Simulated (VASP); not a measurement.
# A VASP study of B2O3 (PBEsol + D3(BJ)): structure first, properties next, part 2 of 7

Wanted: the relaxed cell of B2O3 and its properties. The start is a cell from a database of measured crystal structures.

VASP 6.6.1; PBEsol with D3(BJ); plane waves and PAW (B, O).

So far: The structure; Full relaxation (PBEsol + D3(BJ)).

**2. Full relaxation (PBEsol + D3(BJ)) (continued)**

Relaxation path (22 of 30):

| step | energy less that of the first step (eV) | largest force (eV/Å) | pressure (GPa) | volume (Å³) |
| --- | --- | --- | --- | --- |
| 1 | 0.0000 | 0.4246 | 1.72 | 135.77 |
| 2 | 0.0273 | 0.7869 | -2.75 | 137.70 |
| 4 | -0.0214 | 0.0986 | -0.83 | 136.67 |
| 5 | -0.0214 | 0.1031 | -0.86 | 136.68 |
| 7 | -0.0262 | 0.0898 | -0.06 | 135.93 |
| 8 | -0.0284 | 0.0766 | -0.05 | 135.71 |
| 9 | -0.0307 | 0.1559 | -0.01 | 135.31 |
| 11 | -0.0310 | 0.2045 | -0.07 | 135.10 |
| 12 | -0.0316 | 0.2008 | -0.03 | 135.05 |
| 13 | -0.0331 | 0.1892 | -0.05 | 134.89 |
| 15 | -0.0400 | 0.1243 | -0.13 | 133.96 |
| 16 | -0.0428 | 0.0772 | -0.26 | 132.72 |
| 18 | -0.0434 | 0.0393 | -0.16 | 132.87 |
| 19 | -0.0435 | 0.0350 | -0.08 | 132.85 |
| 20 | -0.0437 | 0.0261 | -0.06 | 132.83 |
| 22 | -0.0440 | 0.0199 | -0.01 | 132.76 |
| 23 | -0.0440 | 0.0268 | -0.03 | 132.76 |
| 24 | -0.0441 | 0.0212 | -0.05 | 132.75 |
| 26 | -0.0442 | 0.0396 | -0.20 | 132.68 |
| 27 | -0.0443 | 0.0260 | -0.14 | 132.71 |
| 29 | -0.0444 | 0.0117 | -0.03 | 132.60 |
| 30 | -0.0444 | 0.0094 | -0.02 | 132.58 |

| conventional cell, symmetrised | before | after | change |
| --- | --- | --- | --- |
| a (Å) | 4.336 | 4.326 | -0.2 % |
| b (Å) | 4.336 | 4.326 | -0.2 % |
| c (Å) | 8.340 | 8.182 | -1.9 % |
| volume (Å³/atom) | 9.05 | 8.84 | -2.4 % |

The atoms that moved most (Å, as changes of fractional coordinates times the final cell):

| atom | dx | dy | dz | length |
| --- | --- | --- | --- | --- |
| O11 | -0.023 | -0.041 | 0.020 | 0.051 |
| O8 | -0.024 | -0.041 | -0.020 | 0.051 |
| O7 | -0.023 | 0.041 | -0.020 | 0.051 |
| O10 | 0.047 | 0.000 | 0.020 | 0.051 |
| O12 | -0.024 | 0.041 | 0.020 | 0.051 |
| O9 | 0.047 | 0.000 | -0.020 | 0.051 |
| O14 | 0.022 | -0.038 | 0.000 | 0.044 |
| O13 | -0.044 | 0.000 | 0.000 | 0.044 |

Final coordinates:

```
B O
1.0
     4.32556    0.00000    0.00000
    -2.16278    3.74604    0.00000
     0.00000    0.00000    8.18187
B O
6 9
Direct
  0.39631 0.23969 0.22618
  0.76031 0.15662 0.55951
  0.84338 0.60369 0.89285
  0.23969 0.39631 0.77382
  0.15662 0.76031 0.44049
  0.60369 0.84338 0.10715
  0.60099 0.15861 0.12571
  0.84139 0.44238 0.45904
  0.55762 0.39901 0.79238
  0.15861 0.60099 0.87429
  0.44238 0.84139 0.54096
  0.39901 0.55762 0.20762
  0.15045 0.00000 0.33333
  0.00000 0.15045 0.66667
  0.84955 0.84955 0.00000
```

This step gave:

- electrons: 72
- bands: 51
- irreducible k-points: 17
- symmetry operations: 6
- free energy (TOTEN): -126.3338 eV
- Fermi energy: 0.5621 eV
- pressure: -0.01811 GPa
- metallic: no
- valence top at k: 0.3333, 0.1667, 0.3333
- conduction bottom at k: 0, 0, 0.3333
- least direct gap at k: 0.3333, 0, 0.3333
- SCF cycles over all ionic steps: 172
- gap on the k-mesh: 6.391 eV
- least direct gap on the k-mesh: 6.656 eV

It ends with a largest force of 0.009 eV/Å and a pressure of -0.02 GPa. The volume lies -2.4 % from that of the database's start, which holds the thermal and zero-point expansion of its experiment.

**3. Second relaxation**

The basis stayed that of the start cell while the cell moved. A rerun from the cell reached resets it; the error of the finite cutoff stays.

INCAR

```
SYSTEM = B2O3
PREC = Accurate
ENCUT = 520
EDIFF = 1E-06
NELM = 100
ISMEAR = 0
SIGMA = 0.05
LREAL = .FALSE.
ALGO = Normal
GGA = PS
IVDW = 12
NBANDS = 51
LORBIT = 11
LWAVE = .FALSE.
LCHARG = .FALSE.
KPAR = 8
IBRION = 2
NSW = 60
ISIF = 3
EDIFFG = -0.01
```

POSCAR

```
B2O3
1.0
    4.3255551145      0.0000000000      0.0000000000
   -2.1627775572      3.7460406146      0.0000000000
    0.0000000000      0.0000000000      8.1818694140
B O
6 9
Direct
    0.3963102903      0.2396948250      0.2261794203
    0.7603051750      0.1566154653      0.5595127536
    0.8433845347      0.6036897097      0.8928460870
    0.2396948250      0.3963102903      0.7738205797
    0.1566154653      0.7603051750      0.4404872464
    0.6036897097      0.8433845347      0.1071539130
    0.6009926312      0.1586110921      0.1257087708
    0.8413889079      0.4423815392      0.4590421041
    0.5576184608      0.3990073688      0.7923754375
    0.1586110921      0.6009926312      0.8742912292
    0.4423815392      0.8413889079      0.5409578959
    0.3990073688      0.5576184608      0.2076245625
    0.1504456449      0.0000000000      0.3333333333
    0.0000000000      0.1504456449      0.6666666667
    0.8495543551      0.8495543551      0.0000000000
```

KPOINTS

```
Automatic mesh
0
Gamma
6 6 3
0 0 0
```

Potentials, in the order of the species: B and O (PBE family, release 64).

The run is started by

```
> mpirun -np 8 vasp_std
```

Log:

```text
[banner, memory and clock lines left out]
running    8 mpi-ranks, on    1 nodes
 distrk:  each k-point on    1 cores,    8 groups
 distr:  one band on    1 cores,    1 groups

 POSCAR found type information on POSCAR B O
 POSCAR found :  2 types and      15 ions
 [... a notice as in an earlier step ...]

 [... a notice as in an earlier step ...]

 LDA part: xc-table for (Slater+PW92), standard interpolation
 POSCAR, INCAR and KPOINTS ok, starting setup
 FFT: planning ... GRIDC
 FFT: planning ... GRID_SOFT
 FFT: planning ... GRID
 WAVECAR not read
 entering main loop
       N       E                     dE             d eps       ncg     rms          rms(c)
DAV:   1     0.371992479711E+03    0.37199E+03   -0.40011E+04  1734   0.136E+03
DAV:   2    -0.110792547904E+03   -0.48279E+03   -0.46825E+03  2080   0.324E+02
DAV:   3    -0.134290420498E+03   -0.23498E+02   -0.23361E+02  2132   0.719E+01
DAV:   4    -0.134524010878E+03   -0.23359E+00   -0.23334E+00  2180   0.778E+00
DAV:   5    -0.134526543982E+03   -0.25331E-02   -0.25324E-02  2142   0.789E-01    0.207E+01
DAV:   6    -0.125588239463E+03    0.89383E+01   -0.28601E+01  1993   0.243E+01    0.798E+00
DAV:   7    -0.125277102140E+03    0.31114E+00   -0.74111E-01  2108   0.394E+00    0.471E+00
DAV:   8    -0.125167973732E+03    0.10913E+00   -0.36082E-01  2156   0.292E+00    0.483E-01
DAV:   9    -0.125164297723E+03    0.36760E-02   -0.20417E-02  2028   0.717E-01    0.194E-01
DAV:  10    -0.125164920343E+03   -0.62262E-03   -0.31037E-03  2236   0.251E-01    0.657E-02
DAV:  11    -0.125165068591E+03   -0.14825E-03   -0.23427E-04  2172   0.871E-02    0.181E-02
DAV:  12    -0.125165090819E+03   -0.22228E-04   -0.27588E-05  2084   0.260E-02    0.874E-03
DAV:  13    -0.125165095503E+03   -0.46839E-05   -0.85736E-06  1932   0.197E-02    0.298E-03
DAV:  14    -0.125165095559E+03   -0.56079E-07   -0.10893E-06  1396   0.753E-03
   1 F= -.12632720E+03 E0= -.12632720E+03  d E =-.126327E+03
 curvature:   0.00 expect dE= 0.000E+00 dE for cont linesearch  0.000E+00
 trial: gam= 0.00000 g(F)=  0.487E-04 g(S)=  0.149E-04 ort = 0.000E+00 (trialstep = 0.100E+01)
 search vector abs. value=  0.636E-04
 reached required accuracy - stopping structural energy minimisation
```

The job ended after 11 s (8 MPI ranks of Intel Xeon 6975P-C (Granite Rapids), shared host; peak memory 2.5 GiB; 82 s of CPU time).

Parts of OUTCAR (step 3):

```text
  LATTYP: Found a hexagonal cell.
 ALAT       =     4.3255551145
 C/A-ratio  =     1.8915189374

 Found     17 irreducible k-points:

   ENCUT  =  520.0 eV  38.22 Ry    6.18 a.u.   8.04  8.04 15.21*2*pi/ulx,y,z

   NELECT =      72.0000    total number of electrons

 E-fermi :   0.5671

 k-point     1 :       0.0000    0.0000    0.0000
  band No.  band energies     occupation
    ...
     32      -0.4364      2.00000
     33      -0.2406      2.00000
     34      -0.2406      2.00000
     35       0.0620      2.00000
     36       0.0677      2.00000
     37       6.8444      0.00000
     38       7.0515      0.00000
     39       7.0515      0.00000
     40       7.8427      0.00000
     41      10.2058      0.00000
    ...

 k-point     2 :       0.1667   -0.0000    0.0000
  band No.  band energies     occupation
    ...
     32      -0.3846      2.00000
     33      -0.2940      2.00000
     34      -0.2703      2.00000
     35       0.1052      2.00000
     36       0.1371      2.00000
     37       6.9183      0.00000
     38       7.2456      0.00000
     39       7.3838      0.00000
     40       8.3303      0.00000
     41       9.9805      0.00000
    ...

 Edisp (eV)   -1.16210

  Total       0.02551     0.02551    -0.05774     0.00000     0.00000     0.00000
  in kB       0.30828     0.30828    -0.69774     0.00000     0.00000     0.00000
  external pressure =       -0.03 kB  Pullay stress =        0.00 kB

  energy-cutoff  :      520.00
  volume of cell :      132.58
      direct lattice vectors                 reciprocal lattice vectors
     4.325555115  0.000000000  0.000000000     0.231184200  0.133474260  0.000000000
    -2.162777557  3.746040615  0.000000000     0.000000000  0.266948521  0.000000000
     0.000000000  0.000000000  8.181869414     0.000000000  0.000000000  0.122221457

 POSITION                                       TOTAL-FORCE (eV/Angst)
 -----------------------------------------------------------------------------------
      1.19586      0.89791      1.85057        -0.005975     -0.004237     -0.005765
      2.95002      0.58669      4.57786         0.006656     -0.003056     -0.005765
      2.34246      2.26145      7.30515        -0.000682      0.007293     -0.005765
      0.17968      1.48459      6.33130        -0.000682     -0.007293      0.005765
     -0.96692      2.84813      3.60401        -0.005975      0.004237      0.005765
      0.78724      3.15935      0.87672         0.006656      0.003056      0.005765
      2.25659      0.59416      1.02853        -0.000673      0.004472     -0.004496
      2.68270      1.65718      3.75582        -0.003536     -0.002819     -0.004496
      1.54905      1.49470      6.48311         0.004209     -0.001653     -0.004496
     -0.61373      2.25134      7.15334         0.004209      0.001653      0.004496
      0.09381      3.15188      4.42605        -0.000673     -0.004472      0.004496
      0.51992      2.08886      1.69876        -0.003536      0.002819      0.004496
      0.65076      0.00000      2.72729        -0.009034      0.000000      0.000000
     -0.32538      0.56358      5.45458         0.004517     -0.007823     -0.000000
      1.83740      3.18247      0.00000         0.004517      0.007823     -0.000000
 -----------------------------------------------------------------------------------
    total drift:                               -0.000004     -0.000003      0.000002

  FREE ENERGIE OF THE ION-ELECTRON SYSTEM (eV)
  ---------------------------------------------------
  free  energy   TOTEN  =      -126.3271972145 eV

  energy  without entropy=     -126.3271972145  energy(sigma->0) =     -126.32719721

 total charge
# of ion       s       p       d       tot
------------------------------------------
    1        0.722   1.418   0.000   2.140
    2        0.722   1.418   0.000   2.140
    3        0.722   1.418   0.000   2.140
    4        0.722   1.418   0.000   2.140
    5        0.722   1.418   0.000   2.140
    6        0.722   1.418   0.000   2.140
    7        1.550   3.694   0.000   5.243
    8        1.550   3.694   0.000   5.243
    9        1.550   3.694   0.000   5.243
   10        1.550   3.694   0.000   5.243
   11        1.550   3.694   0.000   5.243
   12        1.550   3.694   0.000   5.243
   13        1.548   3.712   0.000   5.260
   14        1.548   3.712   0.000   5.260
   15        1.548   3.712   0.000   5.260
--------------------------------------------------
tot         18.274  41.804   0.000  60.079

[... 5 parts as in an earlier step ...]

[... 7 further parts left out ...]
```

Little changed from the start: no atom moved by 0.005 Å and no cell edge by 0.1 %.

Numbers from this step:

```
free energy (TOTEN)             : -126.3272 eV
Fermi energy                    : 0.5671 eV
pressure                        : -0.002706 GPa
SCF cycles over all ionic steps : 14
gap on the k-mesh               : 6.390 eV
```

It ends with a largest force of 0.009 eV/Å and a pressure of 0.00 GPa. The volume moved by under 0.01 %: the run met its threshold at the first step.

**4. Single point with fields (PBEsol + D3(BJ))**

The relaxed cell gets a fresh self-consistent run, on a basis set for its own volume, to fix the density and to check the remaining stress.

INCAR, as its differences from that of step 3:

```diff
@@ -14,7 +14,5 @@
 LWAVE = .FALSE.
-LCHARG = .FALSE.
-KPAR = 8
-IBRION = 2
-NSW = 60
-ISIF = 3
-EDIFFG = -0.01
+LCHARG = .TRUE.
+ISIF = 2
+LELF = .TRUE.
+LVHAR = .TRUE.
```

POSCAR is that of step 3.

KPOINTS is that of step 3.

The run is started by

```
> mpirun -np 8 vasp_std
```

Log:

```text
[banner, memory and clock lines left out]
running    8 mpi-ranks, on    1 nodes
 distrk:  each k-point on    8 cores,    1 groups
 distr:  one band on    1 cores,    8 groups

 POSCAR found type information on POSCAR B O
 POSCAR found :  2 types and      15 ions
 [... a notice as in an earlier step ...]

 [... a notice as in an earlier step ...]

 LDA part: xc-table for (Slater+PW92), standard interpolation
|                                                                             |
|           W    W    AA    RRRRR   N    N  II  N    N   GGGG   !!!           |
|           W    W   A  A   R    R  NN   N  II  NN   N  G    G  !!!           |
|           W    W  A    A  R    R  N N  N  II  N N  N  G       !!!           |
|           W WW W  AAAAAA  RRRRR   N  N N  II  N  N N  G  GGG   !            |
|           WW  WW  A    A  R   R   N   NN  II  N   NN  G    G                |
|           W    W  A    A  R    R  N    N  II  N    N   GGGG   !!!           |
|                                                                             |
|     The number of bands has been changed from the values supplied in        |
|     The orbitals not found in the WAVECAR file will be initialized with     |
|     random numbers, which is usually adequate. For correlated               |
|     calculations, however, you should redo the groundstate calculation.     |
|     I found NBANDS = 51. Now, NBANDS = 56.                                  |
|                                                                             |

 POSCAR, INCAR and KPOINTS ok, starting setup
 FFT: planning ... GRIDC
 FFT: planning ... GRID_SOFT
 FFT: planning ... GRID
 WAVECAR not read
 entering main loop
       N       E                     dE             d eps       ncg     rms          rms(c)
DAV:   1     0.352279672139E+03    0.35228E+03   -0.39351E+04  1904   0.123E+03
DAV:   2    -0.112712909693E+03   -0.46499E+03   -0.44962E+03  2360   0.304E+02
DAV:   3    -0.134335185296E+03   -0.21622E+02   -0.21497E+02  2368   0.639E+01
DAV:   4    -0.134524738137E+03   -0.18955E+00   -0.18939E+00  2408   0.656E+00
DAV:   5    -0.134526560956E+03   -0.18228E-02   -0.18226E-02  2336   0.625E-01    0.207E+01
DAV:   6    -0.125582665642E+03    0.89439E+01   -0.25114E+01  2200   0.221E+01    0.795E+00
DAV:   7    -0.125279343515E+03    0.30332E+00   -0.75689E-01  2320   0.380E+00    0.472E+00
DAV:   8    -0.125170054694E+03    0.10929E+00   -0.35796E-01  2336   0.277E+00    0.546E-01
DAV:   9    -0.125164322335E+03    0.57324E-02   -0.22489E-02  2264   0.722E-01    0.204E-01
DAV:  10    -0.125164914758E+03   -0.59242E-03   -0.39266E-03  2376   0.262E-01    0.742E-02
DAV:  11    -0.125165069510E+03   -0.15475E-03   -0.26787E-04  2352   0.919E-02    0.199E-02
DAV:  12    -0.125165089472E+03   -0.19962E-04   -0.31513E-05  2272   0.258E-02    0.101E-02
DAV:  13    -0.125165095346E+03   -0.58746E-05   -0.10329E-05  2192   0.196E-02    0.336E-03
DAV:  14    -0.125165095533E+03   -0.18710E-06   -0.11541E-06  1712   0.723E-03
   1 F= -.12632720E+03 E0= -.12632720E+03  d E =-.756128E-12
```

Elapsed: 8.8 s, on 8 MPI ranks; peak memory 1.3 GiB; 65 s of CPU time.

Parts of OUTCAR (step 4):

```text
 Found     17 irreducible k-points:

   k-points           NKPTS =     17   k-points in BZ     NKDIM =     17   number of bands    NBANDS=     56

   NELECT =      72.0000    total number of electrons

 E-fermi :   0.5565

 k-point     2 :       0.1667   -0.0000    0.0000
  band No.  band energies     occupation
    ...
     32      -0.3846      2.00000
     33      -0.2940      2.00000
     34      -0.2703      2.00000
     35       0.1052      2.00000
     36       0.1371      2.00000
     37       6.9183      0.00000
     38       7.2456      0.00000
     39       7.3838      0.00000
     40       8.3303      0.00000
     41       9.9804      0.00000
    ...

 k-point     4 :       0.5000   -0.0000    0.0000
  band No.  band energies     occupation
    ...
     32       0.0328      2.00000
     33       0.0701      2.00000
     34       0.0886      2.00000
     35       0.1895      2.00000
     36       0.2587      2.00000
     37       7.0873      0.00000
     38       8.1791      0.00000
     39       8.6022      0.00000
     40       9.0781      0.00000
     41       9.4222      0.00000
    ...

 Edisp (eV)   -1.16210

  Total       0.02488     0.02488    -0.05836     0.00000     0.00000     0.00000
  in kB       0.30067     0.30067    -0.70530     0.00000     0.00000     0.00000
  external pressure =       -0.03 kB  Pullay stress =        0.00 kB

 POSITION                                       TOTAL-FORCE (eV/Angst)
 -----------------------------------------------------------------------------------
      1.19586      0.89791      1.85057        -0.005977     -0.004247     -0.005760
      2.95002      0.58669      4.57786         0.006666     -0.003053     -0.005760
      2.34246      2.26145      7.30515        -0.000689      0.007299     -0.005760
      0.17968      1.48459      6.33130        -0.000689     -0.007299      0.005760
     -0.96692      2.84813      3.60401        -0.005977      0.004247      0.005760
      0.78724      3.15935      0.87672         0.006666      0.003053      0.005760
      2.25659      0.59416      1.02853        -0.000663      0.004441     -0.004492
      2.68270      1.65718      3.75582        -0.003514     -0.002795     -0.004492
      1.54905      1.49470      6.48311         0.004178     -0.001646     -0.004492
     -0.61373      2.25134      7.15334         0.004178      0.001646      0.004492
      0.09381      3.15188      4.42605        -0.000663     -0.004441      0.004492
      0.51992      2.08886      1.69876        -0.003514      0.002795      0.004492
      0.65076      0.00000      2.72729        -0.009116      0.000000     -0.000000
     -0.32538      0.56358      5.45458         0.004558     -0.007895      0.000000
      1.83740      3.18247      0.00000         0.004558      0.007895     -0.000000
 -----------------------------------------------------------------------------------
    total drift:                               -0.000004     -0.000003      0.000002

  FREE ENERGIE OF THE ION-ELECTRON SYSTEM (eV)
  ---------------------------------------------------
  free  energy   TOTEN  =      -126.3271971888 eV

  energy  without entropy=     -126.3271971888  energy(sigma->0) =     -126.32719719

[... 13 parts as in an earlier step ...]

[... 1 further part left out ...]
```

This step gave:

```yaml
scf_cycles: 14
bands: 56
fermi_energy: 0.5565 eV
pressure: -0.003465 GPa
```

Valence electrons inside each PAW sphere by angular momentum. Sphere charges, by row:

| atom | s (e) | p (e) | d (e) | tot (e) |
| --- | --- | --- | --- | --- |
| B1 | 0.722 | 1.418 | 0 | 2.14 |
| B2 | 0.722 | 1.418 | 0 | 2.14 |
| B3 | 0.722 | 1.418 | 0 | 2.14 |
| B4 | 0.722 | 1.418 | 0 | 2.14 |
| B5 | 0.722 | 1.418 | 0 | 2.14 |
| B6 | 0.722 | 1.418 | 0 | 2.14 |
| O7 | 1.55 | 3.694 | 0 | 5.243 |
| O8 | 1.55 | 3.694 | 0 | 5.243 |
| O9 | 1.55 | 3.694 | 0 | 5.243 |
| O10 | 1.55 | 3.694 | 0 | 5.243 |
| O11 | 1.55 | 3.694 | 0 | 5.243 |
| O12 | 1.55 | 3.694 | 0 | 5.243 |
| O13 | 1.548 | 3.712 | 0 | 5.26 |
| O14 | 1.548 | 3.712 | 0 | 5.26 |
| O15 | 1.548 | 3.712 | 0 | 5.26 |

Electrostatic potential energy in the ac plane at fractional y = 0.150, with atoms of B and O within 0.2 Å of it. With pseudopotentials it is smooth inside the atoms' cores, unlike the true potential.

Ten even steps from '0' (-46 eV) to '9' (7 eV), each cell a mean:
```
99999999999999
99999999999999
99999999999999
99999999999999
88899999999999
78889999999998
14899999999973
00799999988840
02899999865540
57999999735535
99999998638737
99999999844358
99999999886789
99999999999999
99878999999999
99646889999999
99755678999999
99853347899999
99853436789999
99864443127999
99988760004899
99999982016999
99999997678999
99999999999999
```
Columns run along a (4.3 Å; values clipped at the 3rd and 97th percentile), rows up along c (8.2 Å). Atoms in or near the plane, at fractional coordinates: B at (0.76, 0.56), O at (0.60, 0.13), O at (0.00, 0.67).

Valence density in the ac plane at fractional y = 0.150, with atoms of B and O within 0.2 Å of it. It is the smooth field of the valence electrons, not physical close to the nuclei.

Ten steps, logarithmic in the rise over the least value, from '0' (0.0 e/Å³) to '9' (7.3 e/Å³), each cell a mean:
```
11000000110011
11000000000001
11001111000000
11112232100001
33222333200012
65422332211245
87532222112368
99631111123579
98531001234578
76420012344567
43200012444444
21000012344432
11111112334321
12333211222211
24565421111100
24676531100000
24677542100000
13456543321000
02344456654200
01233568886310
00113469997420
00011358986421
11000246764311
21000013332111
```
Columns run along a (4.3 Å), rows up along c (8.2 Å). Atoms in or near the plane, at fractional coordinates: B at (0.76, 0.56), O at (0.60, 0.13), O at (0.00, 0.67).

ELF in the ac plane at fractional y = 0.150, with atoms of B and O within 0.2 Å of it. It is the smooth field of the valence electrons, not physical close to the nuclei.

Ten even steps from '0' (0.01) to '9' (0.86), each cell a mean:
```
33100000100012
10000000000001
00001232100000
11113566300000
54213687510024
88412576400368
89720243102699
58840000014896
79950001224898
99830003421499
65300013420046
21000001232222
00121000123431
14776200013310
47998620011100
58999851000000
47899852100000
14688534542100
01342258887410
00122599889720
00013797479720
00002688788510
22000479996201
44100136762002
```
Columns run along a (4.3 Å), rows up along c (8.2 Å). Atoms in or near the plane, at fractional coordinates: B at (0.76, 0.56), O at (0.60, 0.13), O at (0.00, 0.67).

In this run the pressure is 0.00 GPa, small enough to go on.

[end of part 2 of 7]

[Lines on the potential files, build, host, timing and source positions are cut from VASP's logs without a mark.]

[Logs are printed without paths, hosts, clocks, repeated set-up lines and the standing remarks that a program may print on its own settings, such as how far it seeks lower states.]

[Hosts, paths, dates, database ids (printed as entryN), source tags and the programs' standing remarks are cut or masked in the printed files.]

[A measured line is paired with the nearest computed mode of its activity, which favours agreement.]

[In band tables of VASP the shares of atoms and orbitals are scaled to a sum of 1 inside the atoms' spheres.]
